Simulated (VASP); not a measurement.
# YbZn (Pm-3m) in VASP: notebook

YbZn is run at these levels: r2SCAN; tasks: single point.

Everything below comes from runs of VASP 6.6.1. Logs are shortened: lines on timing, memory, paths and dates and some standing lists are left out, and cuts for length are marked.

## 1. The cell of the first run

The structure is cubic, space group Pm-3m (No. 221). The conventional cell has a = 3.596 Å, b = 3.596 Å, c = 3.596 Å, α = 90.00°, β = 90.00°, γ = 90.00°. Yb (site symmetry m-3m) has 8 Zn at 3.11 Å and 6 Yb at 3.60 Å within 4.1 Å. Within 4.1 Å of Zn (site symmetry m-3m) lie 8 Yb at 3.11 Å and 6 Zn at 3.60 Å.

## 2. Single point, r2SCAN

The input, POSCAR:

```
YbZn
1.0
    3.5964511615      0.0000000000      0.0000000000
    0.0000000000      3.5964511615      0.0000000000
    0.0000000000      0.0000000000      3.5964511615
Yb Zn
1 1
Direct
    0.0000000000      0.0000000000      0.0000000000
    0.5000000000      0.5000000000      0.5000000000
```

The input, INCAR.step1:

```
  PREC = Accurate
  ENCUT = 520
  ISMEAR = -1
  SIGMA = 0.15
  LREAL = F
  LASPH = T
  NELM = 80
  NBANDS = 25
  GGA = PE
  ALGO = Normal
  EDIFF = 1E-4
  LWAVE = T
  LCHARG = F
```

The input, INCAR.step2:

```
  PREC = Accurate
  ENCUT = 520
  EDIFF = 1E-7
  ISMEAR = -1
  SIGMA = 0.15
  LREAL = F
  LASPH = T
  NELM = 80
  ALGO = Normal
  ISIF = 2
  LWAVE = F
  LCHARG = F
  METAGGA = R2SCAN
  LMIXTAU = T
  NBANDS = 25
  ISTART = 1
```

The input, KPOINTS:

```
Automatic mesh
0
Gamma
  6 6 6
```

Potentials or basis: VASP PAW PBE potentials, release 64 (Yb, Zn).

Launch:

```sh
$ cat potpaw_PBE.64/Yb/POTCAR potpaw_PBE.64/Zn/POTCAR > POTCAR
$ cp INCAR.step1 INCAR
$ mpirun -np 1 vasp_std > vasp.out
$ cp INCAR.step2 INCAR
$ mpirun -np 1 vasp_std > vasp.out
```

OUTCAR:

```text
PREC = Accurate
   ENCUT = 520
   EDIFF = 1E-7
   ISMEAR = -1
   LREAL = F
   LASPH = T
   NELM = 80
   ISIF = 2
   METAGGA = R2SCAN
   ISTART = 1

 ion  position               nearest neighbor table
   1  0.000  0.000  0.000-   2 3.11   2 3.11   2 3.11   2 3.11   2 3.11   2 3.11   2 3.11   2 3.11

   2  0.500  0.500  0.500-   1 3.11   1 3.11   1 3.11   1 3.11   1 3.11   1 3.11   1 3.11   1 3.11

  LATTYP: Found a simple cubic cell.
 ALAT       =     3.5964511615

  Lattice vectors:

 A1 = (   3.5964511615,   0.0000000000,   0.0000000000)
 A2 = (   0.0000000000,   3.5964511615,   0.0000000000)
 A3 = (   0.0000000000,   0.0000000000,   3.5964511615)

Analysis of symmetry for initial positions (statically):
=====================================================================
 Subroutine PRICEL returns:
 Original cell was already a primitive cell.

 Routine SETGRP: Setting up the symmetry group for a
 simple cubic supercell.

 Subroutine GETGRP returns: Found 48 space group operations
 (whereof 48 operations were pure point group operations)
 out of a pool of 48 trial point group operations.

The static configuration has the point symmetry O_h .

Analysis of symmetry for dynamics (positions and initial velocities):
=====================================================================
 Subroutine PRICEL returns:
 Original cell was already a primitive cell.

 Routine SETGRP: Setting up the symmetry group for a
 simple cubic supercell.

 Subroutine GETGRP returns: Found 48 space group operations
 (whereof 48 operations were pure point group operations)
 out of a pool of 48 trial point group operations.

The dynamic configuration has the point symmetry O_h .

 Subroutine INISYM returns: Found 48 space group operations
 (whereof 48 operations are pure point group operations),
 and found     1 'primitive' translations

----------------------------------------------------------------------------------------

                                     Primitive cell

  volume of cell :      46.5182

  direct lattice vectors                    reciprocal lattice vectors
     3.596451162  0.000000000  0.000000000     0.278051878  0.000000000  0.000000000
     0.000000000  3.596451162  0.000000000     0.000000000  0.278051878  0.000000000
     0.000000000  0.000000000  3.596451162     0.000000000  0.000000000  0.278051878

  length of vectors
     3.596451162  3.596451162  3.596451162     0.278051878  0.278051878  0.278051878

  position of ions in fractional coordinates (direct lattice)
     0.000000000  0.000000000  0.000000000
     0.500000000  0.500000000  0.500000000

  ion indices of the primitive-cell ions
   primitive index   ion index
                 1           1
                 2           2

----------------------------------------------------------------------------------------

 KPOINTS: Automatic mesh

Automatic generation of k-mesh.
 Grid dimensions read from file:
 generate k-points for:    6    6    6

 Generating k-lattice:

  Cartesian coordinates                     Fractional coordinates (reciprocal lattice)
     0.046341980  0.000000000  0.000000000     0.166666667  0.000000000  0.000000000
     0.000000000  0.046341980  0.000000000     0.000000000  0.166666667  0.000000000
     0.000000000  0.000000000  0.046341980     0.000000000  0.000000000  0.166666667

  Length of vectors
     0.046341980  0.046341980  0.046341980

  Shift w.r.t. Gamma in fractional coordinates (k-lattice)
     0.000000000  0.000000000  0.000000000

 Subroutine IBZKPT returns following result:
 ===========================================

 Found     20 irreducible k-points:

 Following reciprocal coordinates:
            Coordinates               Weight
  0.000000  0.000000  0.000000      1.000000
  0.166667  0.000000  0.000000      6.000000
  0.333333  0.000000  0.000000      6.000000
  0.500000  0.000000  0.000000      3.000000
  0.166667  0.166667  0.000000     12.000000
  0.333333  0.166667  0.000000     24.000000
[... 12 lines left out ...]
  0.500000  0.500000  0.333333      6.000000
  0.500000  0.500000  0.500000      1.000000
   k-points           NKPTS =     20   k-points in BZ     NKDIM =     20   number of bands    NBANDS=     25
   number of dos      NEDOS =    301   number of ions     NIONS =      2
   total plane-waves  NPLWV =  21952
   dimension x,y,z NGX =    28 NGY =   28 NGZ =   28
   dimension x,y,z NGXF=    56 NGYF=   56 NGZF=   56
   ions per type =               1   1
   NGX,Y,Z   is equivalent  to a cutoff of  12.94, 12.94, 12.94 a.u.
   NGXF,Y,Z  is equivalent  to a cutoff of  25.89, 25.89, 25.89 a.u.
 SYSTEM =  unknown system
   PREC   = accura    normal or accurate (medium, high low for compatibility)
   ISTART =      1    job   : 0-new  1-cont  2-samecut
   ICHARG =      0    charge: 1-file 2-atom 10-const
   ISPIN  =      1    spin polarized calculation?
   LNONCOLLINEAR =      F non collinear calculations
   LSORBIT =      F    spin-orbit coupling
   LASPH  =      T    aspherical Exc in radial PAW
   ENCUT  =  520.0 eV  38.22 Ry    6.18 a.u.   6.69  6.69  6.69*2*pi/ulx,y,z
   NELM   =     80;   NELMIN=  2; NELMDL=  0     # of ELM steps
   EDIFF  = 0.1E-06   stopping-criterion for ELM
   LREAL  =      F    real-space projection
   EDIFFG = 0.1E-05   stopping-criterion for IOM
   NSW    =      0    number of steps for IOM
   IBRION =     -1    ionic relax: 0-MD 1-quasi-New 2-CG
   NFREE  =      0    steps in history (QN), initial steepest desc. (CG)
   ISIF   =      2    stress and relaxation
   ISYM   =      2    0-nonsym 1-usesym 2-fastsym
   POTIM  = 0.5000    time-step for ionic-motion
   TEBEG  =    0.0;   TEEND  =   0.0 temperature during run
   PSTRESS=    0.0 pullay stress
   NELECT =      36.0000    total number of electrons
   NUPDOWN=      -1.0000    fix difference up-down
   EMIN   =  10.00;   EMAX   =-10.00  energy-range for DOS
   EFERMI =   0.00;   METHOD = LEGACY
   ISMEAR =    -1;   SIGMA  =   0.15  broadening in eV -4-tet -1-fermi 0-gaus
   EFERMI_NEDOS =   21; number of points for ismear=-14 and -15
   IALGO  =     38    algorithm
   IMIX   =      4    mixing-type and parameters
     AMIX     =   0.40;   BMIX     =  1.00
     AMIX_MAG =   1.60;   BMIX_MAG =  1.00
  volume/ion in A,a.u.               =      23.26       156.96
  Fermi-wavevector in a.u.,A,eV,Ry     =   1.503032  2.840318 30.736983  2.259105
  Thomas-Fermi vector in A             =   2.614195
   LORBIT       =      0    0 simple, 1 ext, 2 COOP (PROOUT), +10 PAW based schemes
   METAGGA = R2SCAN    functional components
   LHFCALC =     F    Hartree Fock is set to
   AEXX    =    0.0000 exact exchange contribution
   IVDW    =     0    specifies the selected vdW correction
   LEPSILON=     F    determine dielectric tensor
   LRPA    =     F    only Hartree local field effects (RPA)
 non-spin polarized calculation
  energy-cutoff  :      520.00
  volume of cell :       46.52
 maximum number of plane-waves:      1273
 NGX is ok and might be reduce to    28
   NGX = 13   NGY = 13   NGZ = 13

 number of electron      35.9999962 magnetization

 Free energy of the ion-electron system (eV)
  ---------------------------------------------------
  ext. energy  EPLUGINS =         0.00000000
  ---------------------------------------------------
  free energy    TOTEN  =       -45.30189444 eV

  energy without entropy =      -45.05748482  energy(sigma->0) =      -45.17968963

 E-fermi :   1.9892     XC(G=0): -11.4204

 val. band max:        1.9558668002   @ k =   0.5000   0.5000   0.0000
 cond. band min:       1.9981467850   @ k =   0.3333   0.3333   0.1667
 fundamental gap:      0.0422799848
 Fermi energy:         1.9892308272

 k-point     1 :       0.0000    0.0000    0.0000
  band No.  band energies     occupation
      1     -51.3730      2.00000
      2     -22.9331      2.00000
      3     -22.9331      2.00000
      4     -22.9331      2.00000
      5      -5.5015      2.00000
      6      -5.3770      2.00000
[... 17 lines left out ...]
     24       8.2661      0.00000
     25       8.2661      0.00000

 k-point     2 :       0.1667    0.0000    0.0000
  band No.  band energies     occupation
      1     -51.3709      2.00000
      2     -22.9974      2.00000
      3     -22.9276      2.00000
      4     -22.9276      2.00000
      5      -5.3648      2.00000
      6      -5.3405      2.00000
[... 17 lines left out ...]
     24       9.5456      0.00000
     25       9.5456      0.00000

 k-point     3 :       0.3333    0.0000    0.0000
  band No.  band energies     occupation
      1     -51.3666      2.00000
      2     -23.1230      2.00000
      3     -22.9164      2.00000
      4     -22.9164      2.00000
      5      -5.3403      2.00000
      6      -5.2633      2.00000
[... 17 lines left out ...]
     24      11.2861      0.00000
     25      11.4233      0.00000

 k-point     4 :       0.5000    0.0000    0.0000
  band No.  band energies     occupation
      1     -51.3644      2.00000
      2     -23.1845      2.00000
      3     -22.9108      2.00000
      4     -22.9108      2.00000
      5      -5.3281      2.00000
      6      -5.2260      2.00000
[... 17 lines left out ...]
     24      10.5061      0.00000
     25      12.1587      0.00000
[... 365 lines left out ...]
 k-point    18 :       0.5000    0.3333    0.3333
  band No.  band energies     occupation
      1     -51.3519      2.00000
      2     -23.1301      2.00000
      3     -23.0677      2.00000
      4     -23.0637      2.00000
      5      -5.3173      2.00000
      6      -5.2743      2.00000
[... 17 lines left out ...]
     24      10.0139      0.00000
     25      11.9521      0.00000

 k-point    19 :       0.5000    0.5000    0.3333
  band No.  band energies     occupation
      1     -51.3498      2.00000
      2     -23.1217      2.00000
      3     -23.1217      2.00000
      4     -23.0583      2.00000
      5      -5.3112      2.00000
      6      -5.2801      2.00000
[... 17 lines left out ...]
     24       9.9595      0.00000
     25      10.3712      0.00000

 k-point    20 :       0.5000    0.5000    0.5000
  band No.  band energies     occupation
      1     -51.3477      2.00000
      2     -23.1139      2.00000
      3     -23.1139      2.00000
      4     -23.1139      2.00000
      5      -5.2874      2.00000
      6      -5.2874      2.00000
[... 17 lines left out ...]
     24      10.0047      0.00000
     25      10.0209      0.00000

------------------------ aborting loop because EDIFF is reached ----------------------------------------

  FORCE on cell =-STRESS in cart. coord.  units (eV):
  Direction    XX          YY          ZZ          XY          YZ          ZX
  --------------------------------------------------------------------------------------
  -------------------------------------------------------------------------------------
  Total       -0.5473935     -0.5473935     -0.5473935     -0.0000000     -0.0000000      0.0000000
  in kB      -18.8533130    -18.8533130    -18.8533130     -0.0000000     -0.0000000      0.0000000
  external PRESSURE =     -18.8533130 kB  Pullay stress =       0.0000000 kB

 VOLUME and BASIS-vectors are now :
 -----------------------------------------------------------------------------
  energy-cutoff  :      520.00
  volume of cell :       46.52
      direct lattice vectors                 reciprocal lattice vectors
     3.596451162  0.000000000  0.000000000     0.278051878  0.000000000  0.000000000
     0.000000000  3.596451162  0.000000000     0.000000000  0.278051878  0.000000000
     0.000000000  0.000000000  3.596451162     0.000000000  0.000000000  0.278051878

 POSITION                                       TOTAL-FORCE (eV/Angst)
 -----------------------------------------------------------------------------------
      0.00000      0.00000      0.00000         0.000000      0.000000      0.000000
      1.79823      1.79823      1.79823         0.000000      0.000000      0.000000
 -----------------------------------------------------------------------------------
    total drift:                               -0.000000      0.000000      0.000000

  FREE ENERGIE OF THE ION-ELECTRON SYSTEM (eV)
  ---------------------------------------------------
  free  energy   TOTEN  =       -45.3018944365 eV

  energy  without entropy=      -45.0574848163  energy(sigma->0) =      -45.17968963
```

It took 2.6 min on 1 thread of Intel Xeon 6975P-C, shared host; peak memory 0.19 GiB.

Results:

| Quantity | Value |
| --- | --- |
| Free energy | -45.3019 eV |
| Pressure | -1.9 GPa |
| Band gap on the k mesh | zero (band 18 reaches 3.19 eV, above the bottom of band 19 at 1.40 eV) |

Caveat: the PAW data sets were made with another functional, which shifts forces and pressure a little; spin-orbit coupling is left out, which moves the levels of the heavy elements; without U or exact exchange the f levels are misplaced, which can shift volumes. Spin polarisation is off, so any magnetic state and its effect on volume and gap are missing.

## 3. Single point, r2SCAN

This run uses another cell than the first one, of 23.90 Å³/atom, 1.027 times its volume.

The input, POSCAR:

```
YbZn
1.0
    3.6290000000      0.0000000000      0.0000000000
    0.0000000000      3.6290000000      0.0000000000
    0.0000000000      0.0000000000      3.6290000000
Yb Zn
1 1
Direct
    0.0000000000      0.0000000000      0.0000000000
    0.5000000000      0.5000000000      0.5000000000
```

The input, INCAR.step1:

```
SYSTEM = YbZn
  PREC = Accurate
  ENCUT = 520
  ISMEAR = -1
  SIGMA = 0.15
  LREAL = .FALSE.
  LASPH = .TRUE.
  NELM = 60
  NBANDS = 25
  GGA = PE
  ALGO = Normal
  EDIFF = 1E-4
  LWAVE = .TRUE.
  LCHARG = .FALSE.
```

The input, INCAR.step2:

```
SYSTEM = YbZn
  PREC = Accurate
  ENCUT = 520
  EDIFF = 1E-7
  ISMEAR = -1
  SIGMA = 0.15
  LREAL = .FALSE.
  LASPH = .TRUE.
  NELM = 60
  ALGO = Normal
  ISIF = 2
  LWAVE = .FALSE.
  LCHARG = .FALSE.
  METAGGA = R2SCAN
  LMIXTAU = .TRUE.
  NBANDS = 25
  ISTART = 1
```

The input, KPOINTS:

```
Automatic mesh
0
G
  6 6 6
  0 0 0
```

Potentials or basis: VASP PAW PBE potentials, release 64 (Yb, Zn).

Launch:

```sh
$ cat potpaw_PBE.64/Yb/POTCAR potpaw_PBE.64/Zn/POTCAR > POTCAR
$ cp INCAR.step1 INCAR
$ mpirun -np 1 vasp_std > vasp.out
$ cp INCAR.step2 INCAR
$ mpirun -np 1 vasp_std > vasp.out
```

Wall time 2 min (1 thread of Intel Xeon 6975P-C, shared host); peak memory 0.19 GiB.

It converged, with:

| Quantity | Value |
| --- | --- |
| Free energy | -45.2833 eV |
| Pressure | -3.0 GPa |
| Band gap on the k mesh | zero (band 18 reaches 3.10 eV, above the bottom of band 19 at 1.28 eV) |

Levels at points of the mesh, in eV from the Fermi level:
| k point | band 16 | band 17 | band 18 | band 19 | band 20 | band 21 |
| --- | --- | --- | --- | --- | --- | --- |
| (0.00, 0.00, 0.00) | -0.64 | -0.63 | 1.23 | 1.23 | 4.97 | 4.97 |
| (0.50, 0.00, 0.00) | -0.64 | -0.59 | -0.59 | 1.93 | 2.57 | 2.57 |
| (0.50, 0.50, 0.00) | -0.59 | -0.58 | -0.06 | -0.06 | 0.81 | 4.35 |
| (0.50, 0.50, 0.50) | -0.66 | -0.59 | -0.59 | -0.59 | 0.25 | 5.39 |

Caveat: the PAW data sets were made with another functional, which shifts forces and pressure a little; spin-orbit coupling is left out, which moves the levels of the heavy elements; without U or exact exchange the f levels are misplaced, which can shift volumes.

## 4. Single point, r2SCAN

This run uses another cell than the first one, of 24.53 Å³/atom, 1.055 times its volume.

The input, POSCAR:

```
YbZn
1.0
    3.6609752158      0.0000000000      0.0000000000
    0.0000000000      3.6609752158      0.0000000000
    0.0000000000      0.0000000000      3.6609752158
Yb Zn
1 1
Direct
    0.0000000000      0.0000000000      0.0000000000
    0.5000000000      0.5000000000      0.5000000000
```

The input, INCAR.step1:

```
PREC = Accurate
ENCUT = 520
ISMEAR = -1
SIGMA = 0.15
LREAL = False
LASPH = True
NELM = 100
NBANDS = 25
GGA = PE
ALGO = Normal
EDIFF = 1E-4
LWAVE = True
LCHARG = False
```

The input, INCAR.step2:

```
PREC = Accurate
ENCUT = 520
EDIFF = 1E-6
ISMEAR = -1
SIGMA = 0.15
LREAL = False
LASPH = True
NELM = 100
ALGO = Normal
ISIF = 2
LWAVE = False
LCHARG = False
METAGGA = R2SCAN
LMIXTAU = True
NBANDS = 25
ISTART = 1
```

The input, KPOINTS:

```
Automatic mesh
0
Gamma
  6 6 6
```

Launch:

```sh
$ cat potpaw_PBE.64/Yb/POTCAR potpaw_PBE.64/Zn/POTCAR > POTCAR
$ cp INCAR.step1 INCAR
$ mpirun -np 1 vasp_std > vasp.out
$ cp INCAR.step2 INCAR
$ mpirun -np 1 vasp_std > vasp.out
```

It took 2.2 min on 1 thread of Intel Xeon 6975P-C, shared host; peak memory 0.19 GiB.

The run converged. Its results:

| Property | Result |
| --- | --- |
| Free energy | -45.2567 eV |
| Pressure | -4.0 GPa |
| Band gap on the k mesh | zero (band 18 reaches 3.01 eV, above the bottom of band 19 at 1.17 eV) |

Levels at points of the mesh, in eV from the Fermi level:
| k point | band 15 | band 16 | band 17 | band 18 | band 19 | band 20 | band 21 | band 22 |
| --- | --- | --- | --- | --- | --- | --- | --- | --- |
| (0.00, 0.00, 0.00) | -0.64 | -0.64 | -0.63 | 1.25 | 1.25 | 4.86 | 4.86 | 4.86 |
| (0.50, 0.00, 0.00) | -0.64 | -0.64 | -0.59 | -0.59 | 1.95 | 2.56 | 2.56 | 6.28 |
| (0.50, 0.50, 0.00) | -0.66 | -0.59 | -0.58 | -0.08 | -0.08 | 0.78 | 4.30 | 4.30 |
| (0.50, 0.50, 0.50) | -0.66 | -0.66 | -0.59 | -0.59 | -0.59 | 0.18 | 5.24 | 5.24 |

Caveat: the PAW data sets were made with another functional, which shifts forces and pressure a little; spin-orbit coupling is left out, which moves the levels of the heavy elements; without U or exact exchange the f levels are misplaced, which can shift volumes. Spin polarisation is off, so any magnetic state and its effect on volume and gap are missing.

[end of part 1 of 2]
